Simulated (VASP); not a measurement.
# Sc3InC (Pm-3m) in VASP: single point with PBEsol

Aim: the single point of Sc3InC with PBEsol.

All numbers are computed with VASP 6.6.1; they aren't measurements. Logs are shortened: lines on timing, memory, paths and dates and some standing lists are left out, and cuts for length are marked.

### 1 The cell of the first run

Symmetry: Pm-3m, No. 221, cubic system. Conventional cell: a = 4.551 Å, b = 4.551 Å, c = 4.551 Å, α = 90.00°, β = 90.00°, γ = 90.00°. Sc (site symmetry 4/mmm) has 2 C at 2.28 Å within 3.0 Å. In (site symmetry m-3m) has 12 Sc at 3.22 Å and 8 C at 3.94 Å within 4.2 Å. C (site symmetry m-3m) has 6 Sc at 2.28 Å within 3.0 Å.

### 2 Single point, PBEsol

The input, INCAR:

```
ALGO = Normal
EDIFF = 1E-6
ENCUT = 520
GGA = PS
ISIF = 2
ISMEAR = 1
LASPH = True
LCHARG = True
LELF = True
LREAL = False
LVHAR = True
LWAVE = False
NBANDS = 33
NELM = 100
PREC = Accurate
SIGMA = 0.15
```

The input, KPOINTS:

```
k-points
0
Gamma
  5 5 5
```

The input, POSCAR:

```
Sc3InC
1.0
    4.5506200000      0.0000000000      0.0000000000
    0.0000000000      4.5506200000      0.0000000000
    0.0000000000      0.0000000000      4.5506200000
Sc In C
3 1 1
Direct
    0.5000000000      0.0000000000      0.5000000000
    0.0000000000      0.5000000000      0.5000000000
    0.5000000000      0.5000000000      0.0000000000
    0.0000000000      0.0000000000      0.0000000000
    0.5000000000      0.5000000000      0.5000000000
```

Potentials or basis: VASP PAW PBE potentials, release 64 (Sc_sv, In_d, C).

Command:

```sh
$ cat potpaw_PBE.64/Sc_sv/POTCAR potpaw_PBE.64/In_d/POTCAR potpaw_PBE.64/C/POTCAR > POTCAR
$ mpirun -np 1 vasp_std > vasp.out
```

OUTCAR:

```text
EDIFF = 1E-6
   ENCUT = 520
   GGA = PS
   ISIF = 2
   ISMEAR = 1
   LASPH = True
   LREAL = False
   NELM = 100
   PREC = Accurate

 ion  position               nearest neighbor table
   1  0.500  0.000  0.500-   5 2.28   5 2.28   4 3.22   2 3.22   3 3.22   4 3.22   2 3.22   3 3.22
                             3 3.22   3 3.22   2 3.22   4 3.22   4 3.22   2 3.22
   2  0.000  0.500  0.500-   5 2.28   5 2.28   4 3.22   1 3.22   3 3.22   4 3.22   1 3.22   4 3.22
                             4 3.22   1 3.22   3 3.22   3 3.22   3 3.22   1 3.22
   3  0.500  0.500  0.000-   5 2.28   5 2.28   4 3.22   1 3.22   1 3.22   2 3.22   2 3.22   1 3.22
                             4 3.22   1 3.22   2 3.22   4 3.22   2 3.22   4 3.22
   4  0.000  0.000  0.000-   1 3.22   2 3.22   3 3.22   1 3.22   2 3.22   2 3.22   3 3.22   2 3.22
                             1 3.22   3 3.22   1 3.22   3 3.22
   5  0.500  0.500  0.500-   1 2.28   2 2.28   3 2.28   3 2.28   1 2.28   2 2.28

  LATTYP: Found a simple cubic cell.
 ALAT       =     4.5506200000

  Lattice vectors:

 A1 = (   4.5506200000,   0.0000000000,   0.0000000000)
 A2 = (   0.0000000000,   4.5506200000,   0.0000000000)
 A3 = (   0.0000000000,   0.0000000000,   4.5506200000)

Analysis of symmetry for initial positions (statically):
=====================================================================
 Subroutine PRICEL returns:
 Original cell was already a primitive cell.

 Routine SETGRP: Setting up the symmetry group for a
 simple cubic supercell.

 Subroutine GETGRP returns: Found 48 space group operations
 (whereof 48 operations were pure point group operations)
 out of a pool of 48 trial point group operations.

The static configuration has the point symmetry O_h .

Analysis of symmetry for dynamics (positions and initial velocities):
=====================================================================
 Subroutine PRICEL returns:
 Original cell was already a primitive cell.

 Routine SETGRP: Setting up the symmetry group for a
 simple cubic supercell.

 Subroutine GETGRP returns: Found 48 space group operations
 (whereof 48 operations were pure point group operations)
 out of a pool of 48 trial point group operations.

The dynamic configuration has the point symmetry O_h .

 Subroutine INISYM returns: Found 48 space group operations
 (whereof 48 operations are pure point group operations),
 and found     1 'primitive' translations

----------------------------------------------------------------------------------------

                                     Primitive cell

  volume of cell :      94.2349

  direct lattice vectors                    reciprocal lattice vectors
     4.550620000  0.000000000  0.000000000     0.219750276  0.000000000  0.000000000
     0.000000000  4.550620000  0.000000000     0.000000000  0.219750276  0.000000000
     0.000000000  0.000000000  4.550620000     0.000000000  0.000000000  0.219750276

  length of vectors
     4.550620000  4.550620000  4.550620000     0.219750276  0.219750276  0.219750276

  position of ions in fractional coordinates (direct lattice)
     0.500000000  0.000000000  0.500000000
     0.000000000  0.500000000  0.500000000
     0.500000000  0.500000000  0.000000000
     0.000000000  0.000000000  0.000000000
     0.500000000  0.500000000  0.500000000

  ion indices of the primitive-cell ions
   primitive index   ion index
                 1           1
                 2           2
                 3           3
                 4           4
                 5           5

----------------------------------------------------------------------------------------

 KPOINTS: k-points

Automatic generation of k-mesh.
 Grid dimensions read from file:
 generate k-points for:    5    5    5

 Generating k-lattice:

  Cartesian coordinates                     Fractional coordinates (reciprocal lattice)
     0.043950055  0.000000000  0.000000000     0.200000000  0.000000000  0.000000000
     0.000000000  0.043950055  0.000000000     0.000000000  0.200000000  0.000000000
     0.000000000  0.000000000  0.043950055     0.000000000  0.000000000  0.200000000

  Length of vectors
     0.043950055  0.043950055  0.043950055

  Shift w.r.t. Gamma in fractional coordinates (k-lattice)
     0.000000000  0.000000000  0.000000000

 Subroutine IBZKPT returns following result:
 ===========================================

 Found     10 irreducible k-points:

 Following reciprocal coordinates:
            Coordinates               Weight
  0.000000  0.000000  0.000000      1.000000
  0.200000  0.000000  0.000000      6.000000
  0.400000  0.000000  0.000000      6.000000
  0.200000  0.200000  0.000000     12.000000
  0.400000  0.200000  0.000000     24.000000
  0.400000  0.400000  0.000000     12.000000
  0.200000  0.200000  0.200000      8.000000
  0.400000  0.200000  0.200000     24.000000
  0.400000  0.400000  0.200000     24.000000
  0.400000  0.400000  0.400000      8.000000
   k-points           NKPTS =     10   k-points in BZ     NKDIM =     10   number of bands    NBANDS=     33
   number of dos      NEDOS =    301   number of ions     NIONS =      5
   total plane-waves  NPLWV =  46656
   dimension x,y,z NGX =    36 NGY =   36 NGZ =   36
   dimension x,y,z NGXF=    72 NGYF=   72 NGZF=   72
   ions per type =               3   1   1
   NGX,Y,Z   is equivalent  to a cutoff of  13.15, 13.15, 13.15 a.u.
   NGXF,Y,Z  is equivalent  to a cutoff of  26.30, 26.30, 26.30 a.u.
 SYSTEM =  unknown system
   PREC   = accura    normal or accurate (medium, high low for compatibility)
   ISTART =      0    job   : 0-new  1-cont  2-samecut
   ICHARG =      2    charge: 1-file 2-atom 10-const
   ISPIN  =      1    spin polarized calculation?
   LNONCOLLINEAR =      F non collinear calculations
   LSORBIT =      F    spin-orbit coupling
   LASPH  =      T    aspherical Exc in radial PAW
   ENCUT  =  520.0 eV  38.22 Ry    6.18 a.u.   8.46  8.46  8.46*2*pi/ulx,y,z
   NELM   =    100;   NELMIN=  2; NELMDL= -5     # of ELM steps
   EDIFF  = 0.1E-05   stopping-criterion for ELM
   LREAL  =      F    real-space projection
   EDIFFG = 0.1E-04   stopping-criterion for IOM
   NSW    =      0    number of steps for IOM
   IBRION =     -1    ionic relax: 0-MD 1-quasi-New 2-CG
   NFREE  =      0    steps in history (QN), initial steepest desc. (CG)
   ISIF   =      2    stress and relaxation
   ISYM   =      2    0-nonsym 1-usesym 2-fastsym
   POTIM  = 0.5000    time-step for ionic-motion
   TEBEG  =    0.0;   TEEND  =   0.0 temperature during run
   PSTRESS=    0.0 pullay stress
   NELECT =      50.0000    total number of electrons
   NUPDOWN=      -1.0000    fix difference up-down
   EMIN   =  10.00;   EMAX   =-10.00  energy-range for DOS
   EFERMI =   0.00;   METHOD = LEGACY
   ISMEAR =     1;   SIGMA  =   0.15  broadening in eV -4-tet -1-fermi 0-gaus
   EFERMI_NEDOS =   21; number of points for ismear=-14 and -15
   IALGO  =     38    algorithm
   IMIX   =      4    mixing-type and parameters
     AMIX     =   0.40;   BMIX     =  1.00
     AMIX_MAG =   1.60;   BMIX_MAG =  1.00
  volume/ion in A,a.u.               =      18.85       127.19
  Fermi-wavevector in a.u.,A,eV,Ry     =   1.325341  2.504531 23.899020  1.756528
  Thomas-Fermi vector in A             =   2.454809
   LORBIT       =      0    0 simple, 1 ext, 2 COOP (PROOUT), +10 PAW based schemes
   GGA     = PS    functional components
   LHFCALC =     F    Hartree Fock is set to
   AEXX    =    0.0000 exact exchange contribution
   IVDW    =     0    specifies the selected vdW correction
   LEPSILON=     F    determine dielectric tensor
   LRPA    =     F    only Hartree local field effects (RPA)
 non-spin polarized calculation
 Methfessel and Paxton  Order N= 1 SIGMA  =   0.15
  energy-cutoff  :      520.00
  volume of cell :       94.23
 maximum number of plane-waves:      2550
 NGX is ok and might be reduce to    36
   NGX = 17   NGY = 17   NGZ = 17

 number of electron      50.0000026 magnetization

 Free energy of the ion-electron system (eV)
  ---------------------------------------------------
  ext. energy  EPLUGINS =         0.00000000
  ---------------------------------------------------
  free energy    TOTEN  =       -36.02896436 eV

  energy without entropy =      -36.02865516  energy(sigma->0) =      -36.02886129

 E-fermi :   5.1764     XC(G=0): -10.7937

 val. band max:        5.0944158797   @ k =   0.2000   0.0000   0.0000
 cond. band min:       5.2062230111   @ k =   0.2000   0.0000   0.0000
 fundamental gap:      0.1118071314
 Fermi energy:         5.1764416514

 k-point     1 :       0.0000    0.0000    0.0000
  band No.  band energies     occupation
      1     -43.6989      2.00000
      2     -43.6217      2.00000
      3     -43.6217      2.00000
      4     -22.5712      2.00000
      5     -22.5712      2.00000
      6     -22.5712      2.00000
[... 25 lines left out ...]
     32       7.8994     -0.00000
     33       7.8995     -0.00000

 k-point     2 :       0.2000    0.0000    0.0000
  band No.  band energies     occupation
      1     -43.6924      2.00000
      2     -43.6282      2.00000
      3     -43.6216      2.00000
      4     -22.5543      2.00000
      5     -22.5543      2.00000
      6     -22.5480      2.00000
[... 25 lines left out ...]
     32       8.6180      0.00000
     33       8.8554      0.00000
[... 250 lines left out ...]
     32       8.2008      0.00000
     33       8.2933      0.00000

 k-point    10 :       0.4000    0.4000    0.4000
  band No.  band energies     occupation
      1     -43.6519      2.00000
      2     -43.6445      2.00000
      3     -43.6445      2.00000
      4     -22.6268      2.00000
      5     -22.5707      2.00000
      6     -22.5707      2.00000
[... 25 lines left out ...]
     32       8.2852      0.00000
     33       8.2852      0.00000

------------------------ aborting loop because EDIFF is reached ----------------------------------------

  FORCE on cell =-STRESS in cart. coord.  units (eV):
  Direction    XX          YY          ZZ          XY          YZ          ZX
  --------------------------------------------------------------------------------------
  -------------------------------------------------------------------------------------
  Total       -1.7213582     -1.7213582     -1.7213582      0.0000000      0.0000000     -0.0000000
  in kB      -29.2664558    -29.2664558    -29.2664558      0.0000000      0.0000000     -0.0000000
  external PRESSURE =     -29.2664558 kB  Pullay stress =       0.0000000 kB

 VOLUME and BASIS-vectors are now :
 -----------------------------------------------------------------------------
  energy-cutoff  :      520.00
  volume of cell :       94.23
      direct lattice vectors                 reciprocal lattice vectors
     4.550620000  0.000000000  0.000000000     0.219750276  0.000000000  0.000000000
     0.000000000  4.550620000  0.000000000     0.000000000  0.219750276  0.000000000
     0.000000000  0.000000000  4.550620000     0.000000000  0.000000000  0.219750276

 POSITION                                       TOTAL-FORCE (eV/Angst)
 -----------------------------------------------------------------------------------
      2.27531      0.00000      2.27531         0.000000      0.000000      0.000000
      0.00000      2.27531      2.27531         0.000000      0.000000      0.000000
      2.27531      2.27531      0.00000         0.000000      0.000000      0.000000
      0.00000      0.00000      0.00000         0.000000      0.000000      0.000000
      2.27531      2.27531      2.27531         0.000000      0.000000      0.000000
 -----------------------------------------------------------------------------------
    total drift:                                0.000000      0.000000      0.000000

  FREE ENERGIE OF THE ION-ELECTRON SYSTEM (eV)
  ---------------------------------------------------
  free  energy   TOTEN  =       -36.0289643609 eV

  energy  without entropy=      -36.0286551628  energy(sigma->0) =      -36.02886129
```

Run time: 38 s. Hardware: 1 thread of AMD EPYC 7R13 (Zen 3), shared host; peak memory 0.18 GiB.

Results:

- Free energy: -36.0290 eV
- Pressure: -2.9 GPa
- Band gap on the k mesh: zero (bands 25 and 26 overlap by 0.08 eV)

Levels at points of the mesh, in eV from the Fermi level:
```csv
k point,band 21,band 22,band 23,band 24,band 25,band 26,band 27,band 28,band 29,band 30
"(0.00, 0.00, 0.00)",-1.02,-1.02,-0.25,-0.25,0.11,0.11,0.11,2.56,2.56,2.56
```

Caveat: the PAW data sets were made with another functional, which shifts forces and pressure a little; spin-orbit coupling is left out, which moves the levels of the heavy elements.
